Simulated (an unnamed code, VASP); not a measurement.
# InP: VASP beside the unnamed code

One calculation is typed for both programs; each brings its own data sets and cutoff. How far apart do they land? The cell is a member of a volume series, scaled by 1.04 from a relaxed one, so a pressure remains.

Method: plane waves, with VASP 6.6.1 beside it; single point at PBEsol, in the unnamed code.

### Step 1. Starting point

The structure is cubic, space group F-43m (No. 216). Conventional cell: a = 5.955 Å, b = 5.955 Å, c = 5.955 Å, α = 90.00°, β = 90.00°, γ = 90.00°. Nearest to In lie 4 P at 2.58 Å. Nearest to P lie 4 In at 2.58 Å. Farther neighbours are not listed.

### Step 2. The unnamed code: single point, PBEsol, volume scaled by 1.04

The unnamed code runs on its default PAW (the set named soft_2) files.

With cell and atoms fixed, the geometry can't cause a difference; cores, projectors, grids and the points listed under the comparison can.

input.yaml

```yaml
crystal:
  lattice:
    - [0.0, 2.97767572, 2.97767572]
    - [2.97767572, 0.0, 2.97767572]
    - [2.97767572, 2.97767572, 0.0]
  atoms:
    - { symbol: In, position: [0.0, 0.0, 0.0] }
    - { symbol: P, position: [0.25, 0.25, 0.25] }
hamiltonian:
  xc: pbesol
  pseudopotentials: { kind: paw }
kpoints:
  mp_grid: { grid: [10, 10, 10] }
scf:
  occupations: { method: gaussian, width: 0.05 }
  n_extra_bands: 4
output:
  forces: true
  stress: true
  eigenvalues: true
  write_density: true
  write_potential: true
  elf: true
  volumetric_format: npy
```

Run with:

```sh
dft run input.yaml --threads 2 --pin off --max-ram 4608MiB --backend cpu --events-out ev --progress --plain --runs-dir out
```

Numbers of over 12 decimals in the logs are rounded to 6 here.

The program printed:

```text
scf.n_extra_bands = 4 over 9 filled bands (N_el = 18.0): the run solves 13 bands
Engine: dft, aarch64-unknown-linux-gnu
Pseudopotentials: kind: paw
Pseudopotential: In, paw, valence charge 13, recommended cutoff 420 eV (normal), In.paw
Pseudopotential: P, paw, valence charge 5, recommended cutoff 420 eV (normal), P.paw
Functional definition: PBEsol
  exchange = pbesol_x
  correlation = pbesol_c
Crystal: 2 atoms, lattice volume = 52.803 Å³
Basis set: ecut = 420 eV, 1037 PW (Γ), exchange–correlation on 60×60×60 points (8 copies of the dense FFT grid, shifted against one another)
Bands: 13, of which v1, the nominal top of the filled ones, is band 9 counted from 1 (8 counted from 0)
Symmetry: 24 space group operations
Space group: F-43m (ITA 216), of the structure as read, at distance tolerance 3.8e-5 Å
k-points: 47 of 1000 (time reversal used)
Non-local potential: In, projectors of the file, l = 0: 2, l = 1: 2, l = 2: 2, l = 3: 2
Non-local potential: P, projectors of the file, l = 0: 2, l = 1: 2, l = 2: 2
PAW form: soft (Blöchl's): semilocal exchange-correlation on the pseudo side does not see the compensation charge
PAW frozen core: In, regenerated for the run's functional, and the local potential with it (the file was generated under x = pbe(κ = 0.804, μ = 0.219515), c = pbe(β = 0.066725))
PAW frozen core: P, regenerated for the run's functional, and the local potential with it (the file was generated under x = pbe(κ = 0.804, μ = 0.219515), c = pbe(β = 0.066725))
PAW one-centre angular grid: In, 590 points (default); XC on 64 Gauss nodes
PAW one-centre angular grid: P, 110 points (default); XC on 64 Gauss nodes
Initial density: superposition of atomic densities (neutral atoms: chi_scale 0, normalization atom), corrected by the library's trained network
Initial wavefunctions: pseudopotential atomic-orbital guess
Functional: x = pbesol(κ = 0.804, μ = 0.123457), c = pbesol(β = 0.046)
SCF iter   1: F=—  HF=-6265.861502 eV  |F-HF|=—  |Δ(HF+E_count)|=         —  Δρ=5.40e-3  dr2=2.84e-2  ethr=1.77e-3  ⟨swp⟩=6.4  Hψ=4070  notcnv=0
preconditioner: auto → none  [insulator: Δε(μ)=0.313 eV  Ē_g=14.436 eV  σ=0.050 eV  W_gap=1.00  n_scr=14 (ndim 8)  ℏωp=21.7 eV  f_vac=0.029  D(μ)=0.00/eV (n_scr^D=0)  ε∞_Penn≈3.3]
SCF iter   2: F=—  HF=-6265.851791 eV  |F-HF|=—  |Δ(HF+E_count)|=   9.71e-3  Δρ=1.82e-3  dr2=1.74e-3  ethr=1.58e-4  ⟨swp⟩=2.8  Hψ=1344  notcnv=0
SCF iter   3: F=—  HF=-6265.851370 eV  |F-HF|=—  |Δ(HF+E_count)|=   4.21e-4  Δρ=5.26e-4  dr2=1.83e-4  ethr=9.67e-6  ⟨swp⟩=2.0  Hψ=1116  notcnv=0
SCF iter   4: F=—  HF=-6265.851397 eV  |F-HF|=—  |Δ(HF+E_count)|=   2.70e-5  Δρ=2.64e-4  dr2=4.12e-5  ethr=1.02e-6  ⟨swp⟩=2.1  Hψ=724  notcnv=0
SCF iter   5: F=—  HF=-6265.851412 eV  |F-HF|=—  |Δ(HF+E_count)|=   1.50e-5  Δρ=5.55e-5  dr2=2.50e-6  ethr=2.29e-7  ⟨swp⟩=2.3  Hψ=760  notcnv=0
SCF iter   6: F=-6265.851413 eV  HF=-6265.851413 eV  |F-HF|=7.82e-9  |Δ(HF+E_count)|=   4.69e-7  Δρ=6.04e-6  dr2=1.66e-8  ethr=5.56e-10  ⟨swp⟩=10.4  Hψ=5140  notcnv=0
SCF 1 converged in 6 iterations: F = -6265.851413 eV  dr2 = 1.66e-8
  greatest PAW one-centre occupation: 0.981 electrons in one spin orbital (limit 2), on the In atom at site 0 (counted from 0), in its partial waves of l = 2
SCF converged after 6 iterations
Free energy (F): -6265.851413 eV
Harris-Foulkes:  -6265.851413 eV  (|F-HF|=7.82e-9)
Internal energy: -6265.851413 eV  (E = F + TS)
E sigma→0 (E₀):  -6265.851413 eV
Fermi energy:    6.483342 eV
--- Per-component energies (eV) ---
  E_band       = -62.594330
  E_kinetic    = 312.119242
  E_local      = -1427.836226  (includes V_loc(G=0)·N_el)
  E_nonlocal   = 402.616196
  E_hartree    = 560.758773
  E_xc         = -273.454877
  E_vxc        = -159.304911  (∫ρ·V_xc dr)
  E_paw        = -4638.968107  (= ΣΔE_a)
  E_vpaw       = -311.708310  (= ΣTr[D̂ρ^β])
  E_aug_tail   = 0.000028  (compensation charges beyond the density's cutoff)
  E_ewald      = -1201.368440
  E_core_change = 0.281999  (= ΣΔE_core)
  E_smearing   = -0.000000  (= −TS)
  E_closure    = 0.000000  (closes the sum)
  Σ components = -6265.851413   (vs F -6265.851413, Δ=0.00e0)
--- Forces (eV/Å), atoms counted from 1 ---
  atom   1  In     0.00000000    -0.00000000     0.00000000
  atom   2  P     -0.00000000     0.00000000     0.00000000
  max |Σ_I F_I| component: 1.30e-16 eV/Å
--- Stress (GPa, compression-positive) ---
       -2.380563       0.000000      -0.000000
        0.000000      -2.380563       0.000000
       -0.000000       0.000000      -2.380563
  P = ⅓ Tr σ = -2.3806 GPa (-23.806 kbar)
--- Band table (eV; the first three rows and the last of 47) ---
  k-point 0: bands = [... 5 lower, -4.9257, 6.2999, 6.2999, 6.2999, 6.6594, 10.3108, 10.3108, 10.3108]
  k-point 1: bands = [... 5 lower, -4.8185, 5.0786, 6.1835, 6.1835, 7.5387, 10.3464, 10.4885, 10.4885]
  k-point 2: bands = [... 5 lower, -4.5105, 3.6117, 5.9184, 5.9184, 7.8978, 10.8475, 10.8475, 10.8919]
  k-point 46: bands = [... 5 lower, -2.6629, 0.8177, 3.5495, 3.5923, 9.9860, 10.1383, 12.2278, 12.7164]
```

Run time: 3.8 s. Hardware: 2 threads of Arm Neoverse N1, shared host; peak memory 0.34 GiB; 7.3 s of CPU time.

The run ends at a pressure of -2.38 GPa.

### Step 3. VASP: single point, PBEsol, volume scaled by 1.04

The same cell, functional, mesh and smearing now go to VASP, with its own data sets and cutoff.

Lines of VASP's logs that name or quote its potential files are left out.

The input asks for a relaxation, which ended at its first step since no free force or stress exceeded the threshold; so it serves as a single point.

INCAR

```
SYSTEM = InP
PREC = Accurate
ENCUT = 400
EDIFF = 1E-08
NELM = 100
ISMEAR = 0
SIGMA = 0.05
LREAL = .FALSE.
ALGO = Normal
GGA = PS
NBANDS = 15
LORBIT = 11
LWAVE = .FALSE.
LCHARG = .FALSE.
KPAR = 12
IBRION = 2
NSW = 30
ISIF = 4
EDIFFG = -0.002
```

POSCAR

```
InP
1.0
    0.0000000000      2.9776757178      2.9776757178
    2.9776757178      0.0000000000      2.9776757178
    2.9776757178      2.9776757178      0.0000000000
In P
1 1
Direct
    0.0000000000      0.0000000000      0.0000000000
    0.2500000000      0.2500000000      0.2500000000
```

KPOINTS

```
Automatic mesh
0
Gamma
10 10 10
0 0 0
```

PAW data sets: In_d and P (PBE family, release 64).

Run with:

```sh
mpirun -np 12 vasp_std
```

The program printed:

```text
[banner, memory and clock lines left out]
running   12 mpi-ranks, on    1 nodes
 distrk:  each k-point on    1 cores,   12 groups
 distr:  one band on    1 cores,    1 groups

 POSCAR found type information on POSCAR InP
 POSCAR found :  2 types and       2 ions
|                                                                             |
|           W    W    AA    RRRRR   N    N  II  N    N   GGGG   !!!           |
|           W    W   A  A   R    R  NN   N  II  NN   N  G    G  !!!           |
|           W    W  A    A  R    R  N N  N  II  N N  N  G       !!!           |
|           W WW W  AAAAAA  RRRRR   N  N N  II  N  N N  G  GGG   !            |
|           WW  WW  A    A  R   R   N   NN  II  N   NN  G    G                |
|           W    W  A    A  R    R  N    N  II  N    N   GGGG   !!!           |
|                                                                             |
|     For optimal performance we recommend to set                             |
|       NCORE = 2 up to number-of-cores-per-socket                            |
|     NCORE specifies how many cores store one orbital (NPAR=cpu/NCORE).      |
|     This setting can greatly improve the performance of VASP for DFT.       |
|     The default, NCORE=1 might be grossly inefficient on modern             |
|     multi-core architectures or massively parallel machines. Do your        |
|     Unfortunately you need to use the default for GW and RPA                |
|     calculations (for HF NCORE is supported but not extensively tested      |
|     yet).                                                                   |
|                                                                             |

|                                                                             |
|               ----> ADVICE to this user running VASP <----                  |
|                                                                             |
|     You enforced a specific xc type in the INCAR file but a different       |
|     [... a line on the potential file left out ...]
|     I HOPE YOU KNOW WHAT YOU ARE DOING!                                     |
|                                                                             |

 LDA part: xc-table for (Slater+PW92), standard interpolation
 POSCAR, INCAR and KPOINTS ok, starting setup
 FFT: planning ... GRIDC
 FFT: planning ... GRID_SOFT
 FFT: planning ... GRID
 WAVECAR not read
 entering main loop
       N       E                     dE             d eps       ncg     rms          rms(c)
DAV:   1     0.102109820475E+03    0.10211E+03   -0.73300E+03  1447   0.107E+03
DAV:   2    -0.267209128506E+01   -0.10478E+03   -0.10065E+03  1543   0.275E+02
DAV:   3    -0.934512803217E+01   -0.66730E+01   -0.66438E+01  1858   0.736E+01
DAV:   4    -0.951711980047E+01   -0.17199E+00   -0.17192E+00  1809   0.130E+01
DAV:   5    -0.952511923768E+01   -0.79994E-02   -0.79992E-02  2115   0.228E+00    0.506E+00
DAV:   6    -0.917267943048E+01    0.35244E+00   -0.58820E-01  2237   0.135E+01    0.298E+00
DAV:   7    -0.914320179270E+01    0.29478E-01   -0.13268E-01  2055   0.322E+00    0.107E+00
DAV:   8    -0.914059275232E+01    0.26090E-02   -0.12716E-02  1859   0.138E+00    0.273E-01
DAV:   9    -0.914083087201E+01   -0.23812E-03   -0.12646E-03  1858   0.456E-01    0.146E-01
DAV:  10    -0.914087122940E+01   -0.40357E-04   -0.14295E-04  2145   0.978E-02    0.961E-02
DAV:  11    -0.914089863586E+01   -0.27406E-04   -0.28414E-05  1726   0.538E-02    0.125E-02
DAV:  12    -0.914089930091E+01   -0.66505E-06   -0.67618E-06  1907   0.431E-02    0.118E-02
DAV:  13    -0.914089935806E+01   -0.57149E-07   -0.49247E-07  1725   0.501E-03    0.964E-03
DAV:  14    -0.914089947903E+01   -0.12097E-06   -0.20397E-07  1606   0.429E-03    0.142E-03
DAV:  15    -0.914089945558E+01    0.23444E-07   -0.93562E-09  1647   0.893E-04    0.116E-03
DAV:  16    -0.914089945796E+01   -0.23792E-08   -0.97005E-10   992   0.307E-04
   1 F= -.91408995E+01 E0= -.91408995E+01  d E =-.914090E+01
 curvature:   0.00 expect dE= 0.000E+00 dE for cont linesearch  0.000E+00
 trial: gam= 0.00000 g(F)=  0.225E-47 g(S)=  0.295E-32 ort = 0.000E+00 (trialstep = 0.100E+01)
 search vector abs. value=  0.100E-09
 reached required accuracy - stopping structural energy minimisation
```

From OUTCAR (step 3):

```text
ion  position               nearest neighbor table
   1  0.000  0.000  0.000-   2 2.58   2 2.58   2 2.58   2 2.58
   2  0.250  0.250  0.250-   1 2.58   1 2.58   1 2.58   1 2.58

  LATTYP: Found a face centered cubic cell.
 ALAT       =     5.9553514356

 Subroutine GETGRP returns: Found 24 space group operations
 (whereof 24 operations were pure point group operations)

The static configuration has the point symmetry T_d .

 Found     47 irreducible k-points:

   k-points           NKPTS =     47   k-points in BZ     NKDIM =     47   number of bands    NBANDS=     15

   dimension x,y,z NGX =    28 NGY =   28 NGZ =   28
   dimension x,y,z NGXF=    56 NGYF=   56 NGZF=   56

   ENCUT  =  400.0 eV  29.40 Ry    5.42 a.u.   6.87  6.87  6.87*2*pi/ulx,y,z

   NELECT =      18.0000    total number of electrons

 k-points in reciprocal lattice and weights: Automatic mesh
   0.00000000  0.00000000  0.00000000       0.001
   0.10000000  0.00000000  0.00000000       0.008
   0.20000000  0.00000000  0.00000000       0.008
   0.30000000  0.00000000  0.00000000       0.008
   0.40000000  0.00000000  0.00000000       0.008
   0.50000000  0.00000000  0.00000000       0.004
   0.10000000  0.10000000  0.00000000       0.006
   0.20000000  0.10000000  0.00000000       0.024
   0.30000000  0.10000000  0.00000000       0.024
[...]
-0.30000000  0.40000000  0.20000000       0.024
  -0.30000000  0.50000000  0.20000000       0.012

 average (electrostatic) potential at core
       1 -95.9495       2 -83.2305

 E-fermi :   4.7630

 k-point     1 :       0.0000    0.0000    0.0000
  band No.  band energies     occupation
    ...
      5      -9.3454      2.00000
      6      -6.6476      2.00000
      7       4.5808      2.00000
      8       4.5808      2.00000
      9       4.5808      2.00000
     10       4.9382      0.00000
     11       8.5951      0.00000
     12       8.5951      0.00000
     13       8.5951      0.00000
     14      12.7173      0.00000
    ...

 k-point     2 :       0.1000    0.0000    0.0000
  band No.  band energies     occupation
    ...
      5      -9.3454      2.00000
      6      -6.5403      2.00000
      7       3.3582      2.00000
      8       4.4642      2.00000
      9       4.4642      2.00000
     10       5.8179      0.00000
     11       8.6303      0.00000
     12       8.7732      0.00000
     13       8.7732      0.00000
     14      13.2855      0.00000
    ...

 k-point     3 :       0.2000    0.0000    0.0000
  band No.  band energies     occupation
    ...
      5      -9.3445      2.00000
      6      -6.2319      2.00000
      7       1.8906      2.00000
      8       4.1988      2.00000
      9       4.1988      2.00000
     10       6.1764      0.00000
     11       9.1330      0.00000
     12       9.1330      0.00000
     13       9.1756      0.00000
     14      13.0186      0.00000
    ...

  Total       -0.7848808     -0.7848808     -0.7848808      0.0000000      0.0000000      0.0000000
  in kB      -23.8150813    -23.8150813    -23.8150813      0.0000000      0.0000000      0.0000000
  external PRESSURE =     -23.8150813 kB  Pullay stress =       0.0000000 kB

  energy-cutoff  :      400.00
  volume of cell :       52.80
      direct lattice vectors                 reciprocal lattice vectors
     0.000000000  2.977675718  2.977675718    -0.167916203  0.167916203  0.167916203
     2.977675718  0.000000000  2.977675718     0.167916203 -0.167916203  0.167916203
     2.977675718  2.977675718  0.000000000     0.167916203  0.167916203 -0.167916203

 POSITION                                       TOTAL-FORCE (eV/Angst)
 -----------------------------------------------------------------------------------
      0.00000      0.00000      0.00000        -0.000000      0.000000      0.000000
      1.48884      1.48884      1.48884         0.000000     -0.000000     -0.000000
 -----------------------------------------------------------------------------------
    total drift:                                0.000000      0.000000      0.000001

  FREE ENERGIE OF THE ION-ELECTRON SYSTEM (eV)
  ---------------------------------------------------
  free  energy   TOTEN  =        -9.1408994580 eV

  energy  without entropy=       -9.1408994577  energy(sigma->0) =       -9.14089946

 reached required accuracy - stopping structural energy minimisation

 total charge
# of ion       s       p       d       tot
------------------------------------------
    1        0.828   0.726   9.893  11.447
    2        1.033   1.449   0.000   2.482
--------------------------------------------------
tot          1.861   2.175   9.893  13.929

[... 3 further parts left out ...]
```

CONTCAR:

```
InP
   1.00000000000000
     0.0000000000000000    2.9776757178000000    2.9776757178000000
     2.9776757178000000    0.0000000000000000    2.9776757178000000
     2.9776757178000000    2.9776757178000000    0.0000000000000000
  In              P
     1     1
Direct
     0.0000000000000000    0.0000000000000000    0.0000000000000000
     0.2500000000000000    0.2500000000000000    0.2500000000000000
```

### Step 4. Comparison

Known differences besides the potentials themselves: the cutoff is 420 eV in the unnamed code and 400 eV in VASP; the unnamed code makes its cores anew for this functional, VASP keeps those of its PBE data sets; VASP leaves aspherical gradient terms in its spheres out (LASPH is not set), the unnamed code keeps them. Total energies have different zeros and are not compared.

The two programs side by side:

```
              quantity  unnamed  VASP  difference
        pressure (GPa)   -2.38  -2.38        0.00
gap on the k mesh (eV)   0.360  0.357      +0.002
```

A gap on the mesh is an upper bound, since the band edges may lie between its points. The unnamed code's pressure holds a Pulay correction of 0.03 GPa; VASP's holds none.

### Step 5. Further runs

Further runs change the set-up of one program: the unnamed code's method, potentials or start, or VASP's data sets, cutoff or form of LDA. The table gives the unnamed code less VASP for each quantity, since a change that brings one quantity closer may part another.

```
                              run  pressure (GPa)  gap on the k mesh (eV)
                         as above          9.5e-4                  0.0022
The unnamed code's all-electron LAPW method          0.0027                  0.0010
```

The further unnamed-code run took 18 s on 2 threads of Arm Neoverse N1, shared host.

### Step 6. VASP: single point, PBEsol, volume scaled by 1.06

A single point gives forces, pressure and levels at one fixed geometry, so differences don't come from the geometry; what else differs is listed under the comparison. The cell compared in this pair holds 53.82 Å³, against 52.80 Å³ for the pair before.

The input asks for a relaxation, which ended at its first step since no free force or stress exceeded the threshold; so it serves as a single point.

INCAR is that of step 3.

POSCAR

```
InP
1.0
    0.0000000000      2.9966423166      2.9966423166
    2.9966423166      0.0000000000      2.9966423166
    2.9966423166      2.9966423166      0.0000000000
In P
1 1
Direct
    0.0000000000      0.0000000000      0.0000000000
    0.2500000000      0.2500000000      0.2500000000
```

KPOINTS is that of step 3.

Run with:

```sh
mpirun -np 12 vasp_std
```

The program printed:

```text
[banner, memory and clock lines left out]
running   12 mpi-ranks, on    1 nodes
[...]
[... a notice as in an earlier step ...]

 [... a notice as in an earlier step ...]

 LDA part: xc-table for (Slater+PW92), standard interpolation
 POSCAR, INCAR and KPOINTS ok, starting setup
[...]
entering main loop
       N       E                     dE             d eps       ncg     rms          rms(c)
DAV:   1     0.103392423589E+03    0.10339E+03   -0.72948E+03  1431   0.109E+03
DAV:   2    -0.238454997876E+01   -0.10578E+03   -0.10189E+03  1529   0.275E+02
DAV:   3    -0.931305060247E+01   -0.69285E+01   -0.68943E+01  1837   0.754E+01
DAV:   4    -0.949135097883E+01   -0.17830E+00   -0.17825E+00  1838   0.133E+01
[...]
DAV:  14    -0.912287299873E+01   -0.12984E-06   -0.21459E-07  1620   0.425E-03    0.133E-03
DAV:  15    -0.912287297574E+01    0.22982E-07   -0.97814E-09  1669   0.909E-04    0.115E-03
DAV:  16    -0.912287297850E+01   -0.27558E-08   -0.99742E-10  1055   0.315E-04
   1 F= -.91228730E+01 E0= -.91228729E+01  d E =-.912287E+01
[...]
reached required accuracy - stopping structural energy minimisation
```

Parts of OUTCAR (step 6):

```text
  Total       -1.1384711     -1.1384711     -1.1384711      0.0000000      0.0000000     -0.0000000
  in kB      -33.8920524    -33.8920524    -33.8920524      0.0000000      0.0000000     -0.0000000
  external PRESSURE =     -33.8920524 kB  Pullay stress =       0.0000000 kB

 POSITION                                       TOTAL-FORCE (eV/Angst)
 -----------------------------------------------------------------------------------
      0.00000      0.00000      0.00000        -0.000000     -0.000000     -0.000000
      1.49832      1.49832      1.49832         0.000000      0.000000      0.000000
 -----------------------------------------------------------------------------------
    total drift:                                0.000000      0.000000      0.000001

  FREE ENERGIE OF THE ION-ELECTRON SYSTEM (eV)
  ---------------------------------------------------
  free  energy   TOTEN  =        -9.1228729785 eV

  energy  without entropy=       -9.1228728345  energy(sigma->0) =       -9.12287291

[... 2 parts as in an earlier step ...]

[... 2 further parts left out ...]
[key lines of the parts left out:]
E-fermi :   4.5184
```

(Continued in part 2 of 2.)

[Lines on the potential files, build, host, timing and source positions are cut from VASP's logs without a mark.]

[Logs are printed without paths, hosts, clocks, repeated set-up lines and the standing remarks that a program may print on its own settings, such as how far it seeks lower states.]

[Hosts, paths, dates, database ids (printed as entryN), source tags and the programs' standing remarks are cut or masked in the printed files.]
